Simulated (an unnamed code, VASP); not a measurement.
# Cross-check of GaN between VASP and the unnamed code

One calculation is typed for both programs; each brings its own data sets. How far apart do they land? The cell is taken from a series of runs on this material, whose earlier steps may have relaxed, scaled, displaced or heated it; both programs get it as it stands.

Method: plane waves, with VASP 6.6.1 beside it; PBE, in the unnamed code.

**1. The starting structure**

It takes space group P6_3mc (No. 186, hexagonal). Conventional cell: a = 3.240 Å, b = 3.240 Å, c = 5.278 Å, α = 90.00°, β = 90.00°, γ = 120.00°. Nearest to N lie 4 Ga at 1.98 to 1.99 Å. Ga has 4 N at 1.98 to 1.99 Å nearest. Farther neighbours and most contacts between anions are not listed.

**2. VASP: zone-centre phonons, PBE**

Second derivatives magnify differences that forces hide, and they need a tight electronic threshold.

Lines of VASP's logs that name or quote its potential files are left out.

The input, INCAR:

```
SYSTEM = GaN
PREC = Accurate
ENCUT = 600
EDIFF = 1E-08
NELM = 120
ISMEAR = 0
SIGMA = 0.01
LREAL = .FALSE.
ALGO = Normal
GGA = PE
NBANDS = 24
LORBIT = 11
LWAVE = .FALSE.
LCHARG = .FALSE.
ISIF = 2
IBRION = 8
LEPSILON = .TRUE.
LASPH = .TRUE.
GGA_COMPAT = .FALSE.
EFERMI = MIDGAP
KPAR = 2
```

The input, POSCAR:

```
GaN
1.0
    3.2399082628      0.0000000000      0.0000000000
   -1.6199541314      2.8058428615      0.0000000000
    0.0000000000      0.0000000000      5.2784118254
N Ga
2 2
Direct
    0.3333333334      0.6666666668      0.3758926846
    0.6666666668      0.3333333334      0.8758926846
    0.3333333334      0.6666666668      0.9991073154
    0.6666666668      0.3333333334      0.4991073154
```

The input, KPOINTS:

```
Automatic mesh
0
Gamma
18 18 8
0 0 0
```

PAW data sets: N and Ga_d (PBE family, release 64).

Run with:

```bash
$ mpirun -np 2 vasp_std
```

Numbers of over 12 decimals in the logs are rounded to 6 here.

The program printed:

```text
[banner, memory and clock lines left out]
running    2 mpi-ranks, on    1 nodes
 distrk:  each k-point on    1 cores,    2 groups
 distr:  one band on    1 cores,    1 groups

 POSCAR found type information on POSCAR N Ga
 POSCAR found :  2 types and       4 ions
 LDA part: xc-table for (Slater+PW92), standard interpolation
 POSCAR, INCAR and KPOINTS ok, starting setup
 FFT: planning ... GRIDC
 FFT: planning ... GRID_SOFT
 FFT: planning ... GRID
 WAVECAR not read
 entering main loop
       N       E                     dE             d eps       ncg     rms          rms(c)
DAV:   1     0.291517537672E+03    0.29152E+03   -0.19760E+04  9472   0.300E+03
DAV:   2     0.871819013376E+01   -0.28280E+03   -0.26956E+03  9760   0.553E+02
DAV:   3    -0.269634204782E+02   -0.35682E+02   -0.35292E+02 10616   0.153E+02
DAV:   4    -0.281667871605E+02   -0.12034E+01   -0.12011E+01 11288   0.316E+01
DAV:   5    -0.281890011572E+02   -0.22214E-01   -0.22202E-01 10688   0.381E+00    0.107E+01
DAV:   6    -0.242343285783E+02    0.39547E+01   -0.12773E+01 15072   0.518E+01    0.303E+00
DAV:   7    -0.243412926476E+02   -0.10696E+00   -0.15211E+00  9632   0.107E+01    0.265E+00
DAV:   8    -0.243394612412E+02    0.18314E-02   -0.21358E-01 14448   0.630E+00    0.848E-01
DAV:   9    -0.243213632211E+02    0.18098E-01   -0.76449E-02 15200   0.453E+00    0.369E-01
DAV:  10    -0.243222060372E+02   -0.84282E-03   -0.49876E-03  9696   0.644E-01    0.805E-02
DAV:  11    -0.243220629277E+02    0.14311E-03   -0.15300E-03 13056   0.699E-01    0.526E-02
DAV:  12    -0.243220768785E+02   -0.13951E-04   -0.16257E-04  9400   0.940E-02    0.539E-02
DAV:  13    -0.243220886193E+02   -0.11741E-04   -0.12051E-05 15344   0.366E-02    0.730E-02
DAV:  14    -0.243220711631E+02    0.17456E-04   -0.22326E-04 14152   0.163E-01    0.355E-02
DAV:  15    -0.243220714435E+02   -0.28043E-06   -0.20219E-05  9888   0.342E-02    0.326E-02
DAV:  16    -0.243220696272E+02    0.18163E-05   -0.19521E-06 12832   0.140E-02    0.245E-02
DAV:  17    -0.243220681125E+02    0.15147E-05   -0.49360E-06 14400   0.195E-02    0.764E-03
DAV:  18    -0.243220680991E+02    0.13463E-07   -0.11658E-06 13800   0.941E-03    0.203E-03
DAV:  19    -0.243220680931E+02    0.59299E-08   -0.57151E-08  9440   0.177E-03
   1 F= -.24322068E+02 E0= -.24322068E+02  d E =0.000000E+00
 Linear response reoptimize wavefunctions to high precision
DAV:   1    -0.243220681018E+02   -0.86184E-08   -0.32444E-08 10896   0.233E-03
DAV:   2    -0.243220681024E+02   -0.65484E-09   -0.64695E-09  8528   0.527E-04
DAV:   3    -0.243220681024E+02   -0.63665E-11   -0.89394E-11  4832   0.789E-05
 Linear response G [H, r] |phi>, progress :
  Direction:   1
       N       E                     dE             d eps       ncg     rms
RMM:   1    -0.868278140797E+02   -0.86828E+02    0.14355E+02 10519   0.331E+02
 LRF_COMMUTATOR internal error: the vector H(1)-e(1) S(1) |phi(0)> is not orthog
 onal to |phi(0)> (-1.016761733920214E-004,2.687954026026063E-015)
 LRF_COMMUTATOR internal error: the vector H(1)-e(1) S(1) |phi(0)> is not orthog
 onal to |phi(0)> (1.016761734257826E-004,1.529158744073555E-015)
 LRF_COMMUTATOR internal error: the vector H(1)-e(1) S(1) |phi(0)> is not orthog
 onal to |phi(0)> (-1.014409482183905E-004,-6.938893903907228E-016)
 LRF_COMMUTATOR internal error: the vector H(1)-e(1) S(1) |phi(0)> is not orthog
 onal to |phi(0)> (1.014409481709111E-004,-2.883110417073453E-015)
 LRF_COMMUTATOR internal error: the vector H(1)-e(1) S(1) |phi(0)> is not orthog
 onal to |phi(0)> (-1.015676695375056E-004,-5.526828994462107E-015)
 LRF_COMMUTATOR internal error: the vector H(1)-e(1) S(1) |phi(0)> is not orthog
 onal to |phi(0)> (1.015676645613056E-004,6.071532165918825E-016)
 LRF_COMMUTATOR internal error: the vector H(1)-e(1) S(1) |phi(0)> is not orthog
 onal to |phi(0)> (-1.015880871825213E-004,-2.400857290751901E-015)
 LRF_COMMUTATOR internal error: the vector H(1)-e(1) S(1) |phi(0)> is not orthog
 onal to |phi(0)> (1.015880870685187E-004,-3.067858467264983E-015)
 LRF_COMMUTATOR internal error: the vector H(1)-e(1) S(1) |phi(0)> is not orthog
 onal to |phi(0)> (-1.003151923385254E-004,-9.464651284929460E-015)
 LRF_COMMUTATOR internal error: the vector H(1)-e(1) S(1) |phi(0)> is not orthog
 onal to |phi(0)> (1.003151923818016E-004,2.858824288409778E-015)
 LRF_COMMUTATOR internal error: the vector H(1)-e(1) S(1) |phi(0)> is not orthog
 onal to |phi(0)> (-1.007810591307137E-004,8.118505867571457E-016)
 LRF_COMMUTATOR internal error: the vector H(1)-e(1) S(1) |phi(0)> is not orthog
 onal to |phi(0)> (1.007810591240749E-004,-1.679212324745549E-015)
 LRF_COMMUTATOR internal error: the vector H(1)-e(1) S(1) |phi(0)> is not orthog
 onal to |phi(0)> (-1.053452188198994E-004,7.407269242420966E-015)
 LRF_COMMUTATOR internal error: the vector H(1)-e(1) S(1) |phi(0)> is not orthog
 onal to |phi(0)> (1.053452187824711E-004,2.615963001773025E-015)
RMM:   2    -0.847816225904E+02    0.20462E+01   -0.25376E+02 16409   0.823E+01
[...]
RMM:   1    -0.102563097577E+00   -0.10256E+00    0.34673E+00 36560   0.928E+00
RMM:   2    -0.668884475190E+00   -0.56632E+00   -0.20299E-01 65670   0.226E+00    0.129E+00
RMM:   3    -0.681145609556E+00   -0.12261E-01   -0.41044E-02 65683   0.863E-01    0.768E-01
RMM:   4    -0.722110913673E+00   -0.40965E-01   -0.12232E-02 65596   0.794E-01    0.618E-02
[...]
RMM:   5    -0.233025111733E+00   -0.12403E-03   -0.26156E-05125239   0.401E-02    0.365E-03
RMM:   6    -0.232942487147E+00    0.82625E-04   -0.23645E-06119748   0.120E-02    0.162E-03
RMM:   7    -0.232926133699E+00    0.16353E-04   -0.21345E-07125099   0.351E-03    0.337E-04
RMM:   8    -0.232923189579E+00    0.29441E-05   -0.34394E-09124790   0.105E-03    0.657E-05
RMM:   9    -0.232923279022E+00   -0.89443E-07    0.60739E-08128942   0.341E-04    0.364E-05
RMM:  10    -0.232922496169E+00    0.78285E-06    0.10966E-08125312   0.130E-04    0.470E-06
RMM:  11    -0.232922526564E+00   -0.30395E-07    0.33706E-09129716   0.423E-05    0.188E-06
RMM:  12    -0.232922502224E+00    0.24341E-07    0.77303E-10129384   0.167E-05    0.615E-07
RMM:  13    -0.232922502083E+00    0.14024E-09   -0.15643E-09121169   0.727E-06    0.157E-07
 first order change of Fermi-energy  -0.22258E+00
 force on displaced ion       1 direction 1 : -11.545   0.000  -0.000
 Born effective charge ion    1 direction 1 :  -2.641   0.000  -0.000
 Linear response progress:
  Degree of freedom:   2/  4
       N       E                     dE             d eps       ncg     rms          rms(c)
RMM:   1    -0.247268687525E+00   -0.24727E+00    0.18986E-01 33079   0.324E+00
RMM:   2    -0.244799004239E+00    0.24697E-02   -0.17060E-02 21629   0.107E+00    0.130E-01
RMM:   3    -0.245469003452E+00   -0.67000E-03   -0.22467E-03 23732   0.360E-01    0.614E-02
RMM:   4    -0.246401565675E+00   -0.93256E-03   -0.44671E-04 24498   0.146E-01    0.188E-02
RMM:   5    -0.246574792247E+00   -0.17323E-03   -0.17788E-05 25517   0.440E-02    0.802E-03
RMM:   6    -0.246623687867E+00   -0.48896E-04    0.12090E-05 25086   0.154E-02    0.180E-03
RMM:   7    -0.246617542629E+00    0.61452E-05   -0.32989E-06 24003   0.566E-03    0.814E-04
RMM:   8    -0.246611105098E+00    0.64375E-05    0.75766E-07 24296   0.217E-03    0.274E-04
RMM:   9    -0.246609209835E+00    0.18953E-05    0.10893E-06 24342   0.871E-04    0.408E-05
RMM:  10    -0.246609207827E+00    0.20076E-08    0.32067E-07 25754   0.311E-04    0.160E-05
RMM:  11    -0.246609368482E+00   -0.16066E-06    0.38919E-08 25758   0.104E-04    0.667E-06
RMM:  12    -0.246609395428E+00   -0.26946E-07    0.47205E-08 24273   0.474E-05    0.264E-06
RMM:  13    -0.246609397399E+00   -0.19705E-08    0.10227E-08 26451   0.200E-05    0.861E-07
 first order change of Fermi-energy  -0.20812E+00
 force on displaced ion       1 direction 3 :   0.000  -0.000 -15.447
 Born effective charge ion    1 direction 3 :   0.000   0.000  -2.787
 Linear response progress:
  Degree of freedom:   3/  4
       N       E                     dE             d eps       ncg     rms          rms(c)
RMM:   1    -0.161922455030E+00   -0.16192E+00    0.20125E-01 83898   0.772E+00
RMM:   2    -0.159997620196E+00    0.19248E-02   -0.43872E-02119523   0.158E+00    0.541E-02
RMM:   3    -0.160020728392E+00   -0.23108E-04   -0.28237E-03125695   0.389E-01    0.336E-02
RMM:   4    -0.159674054850E+00    0.34667E-03   -0.23924E-04128283   0.131E-01    0.532E-03
RMM:   5    -0.159648080071E+00    0.25975E-04   -0.50738E-05133569   0.448E-02    0.228E-03
RMM:   6    -0.159646060692E+00    0.20194E-05   -0.12815E-05132770   0.176E-02    0.656E-04
RMM:   7    -0.159647982657E+00   -0.19220E-05   -0.26906E-06135751   0.731E-03    0.288E-04
RMM:   8    -0.159649462666E+00   -0.14800E-05   -0.26022E-06134518   0.332E-03    0.304E-05
RMM:   9    -0.159649509060E+00   -0.46394E-07   -0.22253E-06136691   0.160E-03    0.211E-05
RMM:  10    -0.159649579915E+00   -0.70855E-07   -0.14556E-06136057   0.835E-04    0.789E-06
RMM:  11    -0.159649547847E+00    0.32068E-07   -0.10419E-06136215   0.463E-04    0.545E-06
RMM:  12    -0.159649509539E+00    0.38308E-07   -0.69273E-07136179   0.273E-04    0.121E-06
RMM:  13    -0.159649504876E+00    0.46626E-08   -0.52128E-07134572   0.166E-04    0.203E-06
RMM:  14    -0.159649482905E+00    0.21972E-07   -0.29299E-07130977   0.106E-04    0.353E-06
RMM:  15    -0.159649480910E+00    0.19949E-08   -0.28179E-07118370   0.698E-05    0.477E-06
RMM:  16    -0.159649466555E+00    0.14354E-07   -0.13012E-07101256   0.473E-05    0.532E-06
RMM:  17    -0.159649469554E+00   -0.29990E-08   -0.15493E-07 92061   0.330E-05    0.549E-06
RMM:  18    -0.159649461311E+00    0.82433E-08   -0.72173E-08 73533   0.235E-05    0.584E-06
 first order change of Fermi-energy  -0.35689E+00
 force on displaced ion       3 direction 1 : -11.302   0.000  -0.000
 Born effective charge ion    3 direction 1 :   2.641  -0.000   0.000
 Linear response progress:
  Degree of freedom:   4/  4
       N       E                     dE             d eps       ncg     rms          rms(c)
RMM:   1    -0.175414319375E+00   -0.17541E+00    0.22515E-01 17173   0.789E+00
RMM:   2    -0.171181919836E+00    0.42324E-02   -0.38632E-02 23881   0.160E+00    0.836E-02
RMM:   3    -0.171551041629E+00   -0.36912E-03   -0.30797E-03 25575   0.415E-01    0.427E-02
RMM:   4    -0.171137721259E+00    0.41332E-03   -0.29149E-04 26094   0.142E-01    0.193E-02
RMM:   5    -0.170996236809E+00    0.14148E-03   -0.63633E-05 26128   0.587E-02    0.538E-03
RMM:   6    -0.170985997613E+00    0.10239E-04    0.59096E-05 25731   0.220E-02    0.334E-03
RMM:   7    -0.171004269460E+00   -0.18272E-04   -0.36440E-06 26580   0.840E-03    0.888E-04
RMM:   8    -0.171005687565E+00   -0.14181E-05    0.21806E-05 25947   0.339E-03    0.232E-04
RMM:   9    -0.171009480128E+00   -0.37926E-05    0.19900E-06 26918   0.155E-03    0.788E-05
RMM:  10    -0.171009535545E+00   -0.55417E-07    0.64875E-06 26417   0.731E-04    0.336E-05
RMM:  11    -0.171009913395E+00   -0.37785E-06    0.25716E-06 27589   0.336E-04    0.102E-05
RMM:  12    -0.171010074483E+00   -0.16109E-06    0.12127E-06 25523   0.157E-04    0.422E-06
RMM:  13    -0.171009987172E+00    0.87311E-07    0.22674E-06 26912   0.840E-05    0.182E-06
RMM:  14    -0.171010176363E+00   -0.18919E-06    0.51208E-07 27095   0.446E-05    0.645E-07
RMM:  15    -0.171010170449E+00    0.59134E-08    0.57130E-07 26520   0.252E-05    0.316E-07
RMM:  16    -0.171010204010E+00   -0.33561E-07    0.25969E-07 22139   0.152E-05    0.109E-07
RMM:  17    -0.171010214712E+00   -0.10702E-07    0.15336E-07 17373   0.100E-05    0.852E-08
 first order change of Fermi-energy   0.20796E+00
 force on displaced ion       3 direction 3 :   0.000  -0.000 -17.634
 Born effective charge ion    3 direction 3 :   0.000   0.000   2.787
 Born effective charges drift removed
 Linear response finished
```

(Continued in part 2 of 3.)

[Lines on the potential files, build, host, timing and source positions are cut from VASP's logs without a mark.]

[Logs are printed without paths, hosts, clocks, repeated set-up lines and the standing remarks that a program may print on its own settings, such as how far it seeks lower states.]

[Hosts, paths, dates, database ids (printed as entryN), source tags and the programs' standing remarks are cut or masked in the printed files.]

[VASP runs that did not converge can be left out without a line of their own.]
